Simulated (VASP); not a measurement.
# HfCo2 (Fd-3m) in VASP: settings compared, part 2 of 2

VASP 6.6.1.

### Step 3. Single point, PBEsol, collinear spin, ferromagnetic start

The input, INCAR:

```
ALGO     = Normal         # electronic algorithm
EDIFF    = 1E-7           # SCF threshold, eV
ENCUT    = 520            # plane-wave cutoff, eV
GGA      = PS             # functional
ISIF     = 2              # what is computed and relaxed
ISMEAR   = -1             # smearing method
ISPIN    = 2              # spin polarisation
LASPH    = T              # aspherical terms in the spheres
LCHARG   = F              # write CHGCAR
LMAXMIX  = 4              # l up to which the mixer works
LORBIT   = 11             # projections on sites
LREAL    = F              # projectors in reciprocal space
LWAVE    = F              # write WAVECAR
MAGMOM   = 0 0 1.8 1.8 1.8 1.8 # initial moments
NBANDS   = 41             # bands
NELM     = 150            # most SCF steps
PREC     = Accurate       # precision mode
SIGMA    = 0.1            # smearing width, eV
```

The input, KPOINTS:

```
k-points
0
Gamma
  7 7 7
```

The input, POSCAR:

```
HfCo2
1.0
    0.0000000000      3.4490000000      3.4490000000
    3.4490000000      0.0000000000      3.4490000000
    3.4490000000      3.4490000000      0.0000000000
Hf Co
2 4
Direct
    0.0000000000      0.0000000000      0.0000000000
    0.2500000000      0.2500000000      0.2500000000
    0.6250000000      0.6250000000      0.6250000000
    0.1250000000      0.6250000000      0.6250000000
    0.6250000000      0.6250000000      0.1250000000
    0.6250000000      0.1250000000      0.6250000000
```

Potentials or basis: VASP PAW PBE potentials, release 64 (Hf_pv, Co).

Command:

```
$ cat potpaw_PBE.64/Hf_pv/POTCAR potpaw_PBE.64/Co/POTCAR > POTCAR
$ mpirun -np 1 vasp_std > vasp.out
```

OUTCAR:

```text
EDIFF = 1E-7
   ENCUT = 520
   GGA = PS
   ISIF = 2
   ISMEAR = -1
   ISPIN = 2
   LASPH = T
   LORBIT = 11
   LREAL = F
   NELM = 150
   PREC = Accurate

 ion  position               nearest neighbor table
   1  0.000  0.000  0.000-   5 2.86   6 2.86   4 2.86   5 2.86   4 2.86   6 2.86   3 2.86   3 2.86
                             3 2.86   4 2.86   5 2.86   6 2.86   2 2.99   2 2.99   2 2.99   2 2.99
   2  0.250  0.250  0.250-   4 2.86   6 2.86   4 2.86   5 2.86   5 2.86   6 2.86   3 2.86   6 2.86
                             3 2.86   3 2.86   4 2.86   5 2.86   1 2.99   1 2.99   1 2.99   1 2.99
   3  0.625  0.625  0.625-   4 2.44   5 2.44   6 2.44   5 2.44   6 2.44   4 2.44   1 2.86   2 2.86
                             1 2.86   2 2.86   1 2.86   2 2.86
   4  0.125  0.625  0.625-   3 2.44   5 2.44   6 2.44   3 2.44   5 2.44   6 2.44   2 2.86   1 2.86
                             2 2.86   1 2.86   1 2.86   2 2.86
   5  0.625  0.625  0.125-   3 2.44   3 2.44   4 2.44   6 2.44   6 2.44   4 2.44   1 2.86   2 2.86
                             1 2.86   2 2.86   1 2.86   2 2.86
   6  0.625  0.125  0.625-   3 2.44   5 2.44   3 2.44   4 2.44   5 2.44   4 2.44   1 2.86   2 2.86
                             1 2.86   2 2.86   1 2.86   2 2.86

  LATTYP: Found a face centered cubic cell.
 ALAT       =     6.8980000000

  Lattice vectors:

 A1 = (   0.0000000000,   3.4490000000,   3.4490000000)
 A2 = (   3.4490000000,   0.0000000000,   3.4490000000)
 A3 = (   3.4490000000,   3.4490000000,   0.0000000000)

Analysis of symmetry for initial positions (statically):
=====================================================================
 Subroutine PRICEL returns:
 Original cell was already a primitive cell.

 Routine SETGRP: Setting up the symmetry group for a
 face centered cubic supercell.

 Subroutine GETGRP returns: Found 48 space group operations
 (whereof 24 operations were pure point group operations)
 out of a pool of 48 trial point group operations.

The static configuration has the point symmetry T_d .
 The point group associated with its full space group is O_h .

Analysis of symmetry for dynamics (positions and initial velocities):
[... 1045 lines left out ...]
     39      12.4645      0.00000
     40      12.5601      0.00000
 Fermi energy:         7.9167345422

 spin component 2

 k-point     1 :       0.0000    0.0000    0.0000
  band No.  band energies     occupation
      1     -22.6911      1.00000
      2     -22.6911      1.00000
      3     -22.6911      1.00000
      4     -22.3088      1.00000
      5     -22.3088      1.00000
      6     -22.3088      1.00000
[... 849 lines left out ...]
     39      12.4645      0.00000
     40      12.5600      0.00000
 [bands above 40 left out]

------------------------ aborting loop because EDIFF is reached ----------------------------------------

  FORCE on cell =-STRESS in cart. coord.  units (eV):
  Direction    XX          YY          ZZ          XY          YZ          ZX
  --------------------------------------------------------------------------------------
  -------------------------------------------------------------------------------------
  Total       -5.8349657     -5.8349657     -5.8349657      0.0000000     -0.0000000      0.0000000
  in kB     -113.9303192   -113.9303192   -113.9303192      0.0000000     -0.0000000      0.0000000
  external PRESSURE =    -113.9303192 kB  Pullay stress =       0.0000000 kB

 VOLUME and BASIS-vectors are now :
 -----------------------------------------------------------------------------
  energy-cutoff  :      520.00
  volume of cell :       82.06
      direct lattice vectors                 reciprocal lattice vectors
     0.000000000  3.449000000  3.449000000    -0.144969556  0.144969556  0.144969556
     3.449000000  0.000000000  3.449000000     0.144969556 -0.144969556  0.144969556
     3.449000000  3.449000000  0.000000000     0.144969556  0.144969556 -0.144969556

 POSITION                                       TOTAL-FORCE (eV/Angst)
 -----------------------------------------------------------------------------------
      0.00000      0.00000      0.00000        -0.000000     -0.000000     -0.000000
      1.72450      1.72450      1.72450         0.000000      0.000000      0.000000
      4.31125      4.31125      4.31125         0.000000      0.000000      0.000000
      4.31125      2.58675      2.58675         0.000000      0.000000      0.000000
      2.58675      2.58675      4.31125         0.000000      0.000000      0.000000
      2.58675      4.31125      2.58675         0.000000      0.000000      0.000000
 -----------------------------------------------------------------------------------
    total drift:                                0.000000      0.000000      0.000000

  FREE ENERGIE OF THE ION-ELECTRON SYSTEM (eV)
  ---------------------------------------------------
  free  energy   TOTEN  =       -54.3840642241 eV

  energy  without entropy=      -54.1008187186  energy(sigma->0) =      -54.24244147

 total charge

# of ion       s       p       d       tot
------------------------------------------
    1        0.383   6.476   1.574   8.434
    2        0.383   6.476   1.574   8.434
    3        0.512   0.524   7.299   8.335
    4        0.512   0.524   7.299   8.335
    5        0.512   0.524   7.299   8.335
    6        0.512   0.524   7.299   8.335
--------------------------------------------------
tot          2.812  15.050  32.345  50.208

 magnetization (x)

# of ion       s       p       d       tot
------------------------------------------
    1       -0.000   0.000   0.000   0.000
    2       -0.000   0.000   0.000   0.000
    3        0.000   0.000  -0.001  -0.001
    4        0.000   0.000  -0.001  -0.001
    5        0.000   0.000  -0.001  -0.001
    6        0.000   0.000  -0.001  -0.001
--------------------------------------------------
tot         -0.000   0.000  -0.003  -0.003
```

stdout:

```text
POSCAR found type information on POSCAR HfCo
 POSCAR found :  2 types and       6 ions
 scaLAPACK will be used
 -----------------------------------------------------------------------------
|                                                                             |
|                                                                             |
|     You enforced a specific xc type in the INCAR file but a different       |
|     I HOPE YOU KNOW WHAT YOU ARE DOING!                                     |
|                                                                             |
 -----------------------------------------------------------------------------

 LDA part: xc-table for (Slater+PW92), standard interpolation
 POSCAR, INCAR and KPOINTS ok, starting setup
 FFT: planning ... GRIDC
 FFT: planning ... GRID_SOFT
 FFT: planning ... GRID
 WAVECAR not read
 entering main loop
```

Wall time 2.3 min (1 thread of Intel Xeon 6975P-C (Granite Rapids), shared host); peak memory 0.3 GiB.

What came out:

| Property | Result |
| --- | --- |
| Free energy | -54.3841 eV |
| Pressure | -11.4 GPa |
| Band gap on the k mesh | zero (filled and empty bands overlap) |
| Net moment | 0.00 μB per cell |
| Valence electrons inside the program's atomic spheres | Hf 8.43; Co 8.34 |

Levels at points of the mesh, in eV from the Fermi level:
Spin up:
```csv
k point,band 24,band 25,band 26,band 27,band 28,band 29,band 30,band 31,band 32,band 33
"(0.00, 0.00, 0.00)",-0.55,-0.55,-0.55,-0.52,-0.52,-0.52,0.67,0.67,0.67,1.02
```
Spin down:
```csv
k point,band 25,band 26,band 27,band 28,band 29,band 30,band 31,band 32
"(0.00, 0.00, 0.00)",-0.55,-0.55,-0.52,-0.52,-0.52,0.67,0.67,0.67
```

Caveat: the cell stands under tension; the moments typed at the start vanished in this run; the PAW data sets were made with another functional, which shifts forces and pressure a little; spin-orbit coupling is left out, which moves the levels of the heavy elements.

### Step 4. Single point, BLYP, collinear spin, ferromagnetic start

The input, INCAR:

```
AGGAC = 1.0 ; AGGAX = 1.0
ALDAC = 0.0 ; ALDAX = 1.0
ALGO = Normal ; EDIFF = 1E-6
ENCUT = 520 ; GGA = B5
ISIF = 2 ; ISMEAR = -1
ISPIN = 2 ; LASPH = True
LCHARG = False ; LMAXMIX = 4
LORBIT = 11 ; LREAL = False
LWAVE = False ; MAGMOM = 0 0 1.8 1.8 1.8 1.8
NBANDS = 41 ; NELM = 150
PREC = Accurate ; SIGMA = 0.1
```

KPOINTS is that of step 3.

POSCAR is that of step 3.

Potentials or basis: VASP PAW PBE potentials, release 64 (Hf_pv, Co).

Command:

```
$ cat potpaw_PBE.64/Hf_pv/POTCAR potpaw_PBE.64/Co/POTCAR > POTCAR
$ mpirun -np 1 vasp_std > vasp.out
```

OUTCAR:

```text
EDIFF = 1E-6
   ENCUT = 520
   GGA = B5
   ISIF = 2
   ISMEAR = -1
   ISPIN = 2
   LASPH = True
   LORBIT = 11
   LREAL = False
   NELM = 150
   PREC = Accurate

 ion  position               nearest neighbor table
   1  0.000  0.000  0.000-   5 2.86   6 2.86   4 2.86   5 2.86   4 2.86   6 2.86   3 2.86   3 2.86
                             3 2.86   4 2.86   5 2.86   6 2.86   2 2.99   2 2.99   2 2.99   2 2.99
   2  0.250  0.250  0.250-   4 2.86   6 2.86   4 2.86   5 2.86   5 2.86   6 2.86   3 2.86   6 2.86
                             3 2.86   3 2.86   4 2.86   5 2.86   1 2.99   1 2.99   1 2.99   1 2.99
   3  0.625  0.625  0.625-   4 2.44   5 2.44   6 2.44   5 2.44   6 2.44   4 2.44   1 2.86   2 2.86
                             1 2.86   2 2.86   1 2.86   2 2.86
   4  0.125  0.625  0.625-   3 2.44   5 2.44   6 2.44   3 2.44   5 2.44   6 2.44   2 2.86   1 2.86
                             2 2.86   1 2.86   1 2.86   2 2.86
   5  0.625  0.625  0.125-   3 2.44   3 2.44   4 2.44   6 2.44   6 2.44   4 2.44   1 2.86   2 2.86
                             1 2.86   2 2.86   1 2.86   2 2.86
   6  0.625  0.125  0.625-   3 2.44   5 2.44   3 2.44   4 2.44   5 2.44   4 2.44   1 2.86   2 2.86
                             1 2.86   2 2.86   1 2.86   2 2.86

  LATTYP: Found a face centered cubic cell.
 ALAT       =     6.8980000000

  Lattice vectors:

 A1 = (   0.0000000000,   3.4490000000,   3.4490000000)
 A2 = (   3.4490000000,   0.0000000000,   3.4490000000)
 A3 = (   3.4490000000,   3.4490000000,   0.0000000000)

Analysis of symmetry for initial positions (statically):
=====================================================================
 Subroutine PRICEL returns:
 Original cell was already a primitive cell.

 Routine SETGRP: Setting up the symmetry group for a
 face centered cubic supercell.

 Subroutine GETGRP returns: Found 48 space group operations
 (whereof 24 operations were pure point group operations)
 out of a pool of 48 trial point group operations.

The static configuration has the point symmetry T_d .
 The point group associated with its full space group is O_h .

[... 191 lines left out ...]
      1     -22.0789      1.00000
      2     -22.0789      1.00000
      3     -22.0789      1.00000
      4     -21.6977      1.00000
      5     -21.6977      1.00000
      6     -21.6977      1.00000
[... 849 lines left out ...]
     39      13.0451      0.00000
     40      13.1465      0.00000
 Fermi energy:         8.6288206240

 spin component 2

 k-point     1 :       0.0000    0.0000    0.0000
  band No.  band energies     occupation
      1     -22.0790      1.00000
      2     -22.0790      1.00000
      3     -22.0790      1.00000
      4     -21.6977      1.00000
      5     -21.6977      1.00000
      6     -21.6977      1.00000
[... 849 lines left out ...]
     39      13.0452      0.00000
     40      13.1466      0.00000
 [bands above 40 left out]

------------------------ aborting loop because EDIFF is reached ----------------------------------------

  FORCE on cell =-STRESS in cart. coord.  units (eV):
  Direction    XX          YY          ZZ          XY          YZ          ZX
  --------------------------------------------------------------------------------------
  -------------------------------------------------------------------------------------
  Total        1.9272623      1.9272623      1.9272623      0.0000000      0.0000000      0.0000000
  in kB       37.6306600     37.6306600     37.6306600      0.0000000      0.0000000      0.0000000
  external PRESSURE =      37.6306600 kB  Pullay stress =       0.0000000 kB

 VOLUME and BASIS-vectors are now :
 -----------------------------------------------------------------------------
  energy-cutoff  :      520.00
  volume of cell :       82.06
      direct lattice vectors                 reciprocal lattice vectors
     0.000000000  3.449000000  3.449000000    -0.144969556  0.144969556  0.144969556
     3.449000000  0.000000000  3.449000000     0.144969556 -0.144969556  0.144969556
     3.449000000  3.449000000  0.000000000     0.144969556  0.144969556 -0.144969556

 POSITION                                       TOTAL-FORCE (eV/Angst)
 -----------------------------------------------------------------------------------
      0.00000      0.00000      0.00000         0.000000      0.000000      0.000000
      1.72450      1.72450      1.72450        -0.000000     -0.000000     -0.000000
      4.31125      4.31125      4.31125         0.000000     -0.000000      0.000000
      4.31125      2.58675      2.58675         0.000000     -0.000000      0.000000
      2.58675      2.58675      4.31125         0.000000     -0.000000      0.000000
      2.58675      4.31125      2.58675         0.000000     -0.000000      0.000000
 -----------------------------------------------------------------------------------
    total drift:                                0.000000      0.000000      0.000000

  FREE ENERGIE OF THE ION-ELECTRON SYSTEM (eV)
  ---------------------------------------------------
  free  energy   TOTEN  =       -43.7390756207 eV

  energy  without entropy=      -43.4666175678  energy(sigma->0) =      -43.60284659

 total charge

# of ion       s       p       d       tot
------------------------------------------
    1        0.376   6.472   1.616   8.463
    2        0.376   6.472   1.616   8.463
    3        0.510   0.505   7.357   8.372
    4        0.510   0.505   7.357   8.372
    5        0.510   0.505   7.357   8.372
    6        0.510   0.505   7.357   8.372
--------------------------------------------------
tot          2.791  14.965  32.658  50.415

 magnetization (x)

# of ion       s       p       d       tot
------------------------------------------
    1        0.000  -0.000  -0.000  -0.000
    2        0.000  -0.000  -0.000  -0.000
    3       -0.000  -0.000   0.001   0.001
    4       -0.000  -0.000   0.001   0.001
    5       -0.000  -0.000   0.001   0.001
    6       -0.000  -0.000   0.001   0.001
--------------------------------------------------
tot         -0.000  -0.000   0.004   0.004
```

Wall time 4.6 min (1 thread of Intel Xeon 6975P-C (Granite Rapids), shared host); peak memory 0.31 GiB.

What came out:

```
Free energy                                           : -43.7391 eV
Pressure                                              : 3.8 GPa
Band gap on the k mesh                                : zero (filled and empty bands overlap)
Net moment                                            : 0.00 μB per cell
Valence electrons inside the program's atomic spheres : Hf 8.46; Co 8.37
```

Caveat: the cell stands under pressure; the moments typed at the start vanished in this run; the PAW data sets were made with another functional, which shifts forces and pressure a little; spin-orbit coupling is left out, which moves the levels of the heavy elements.
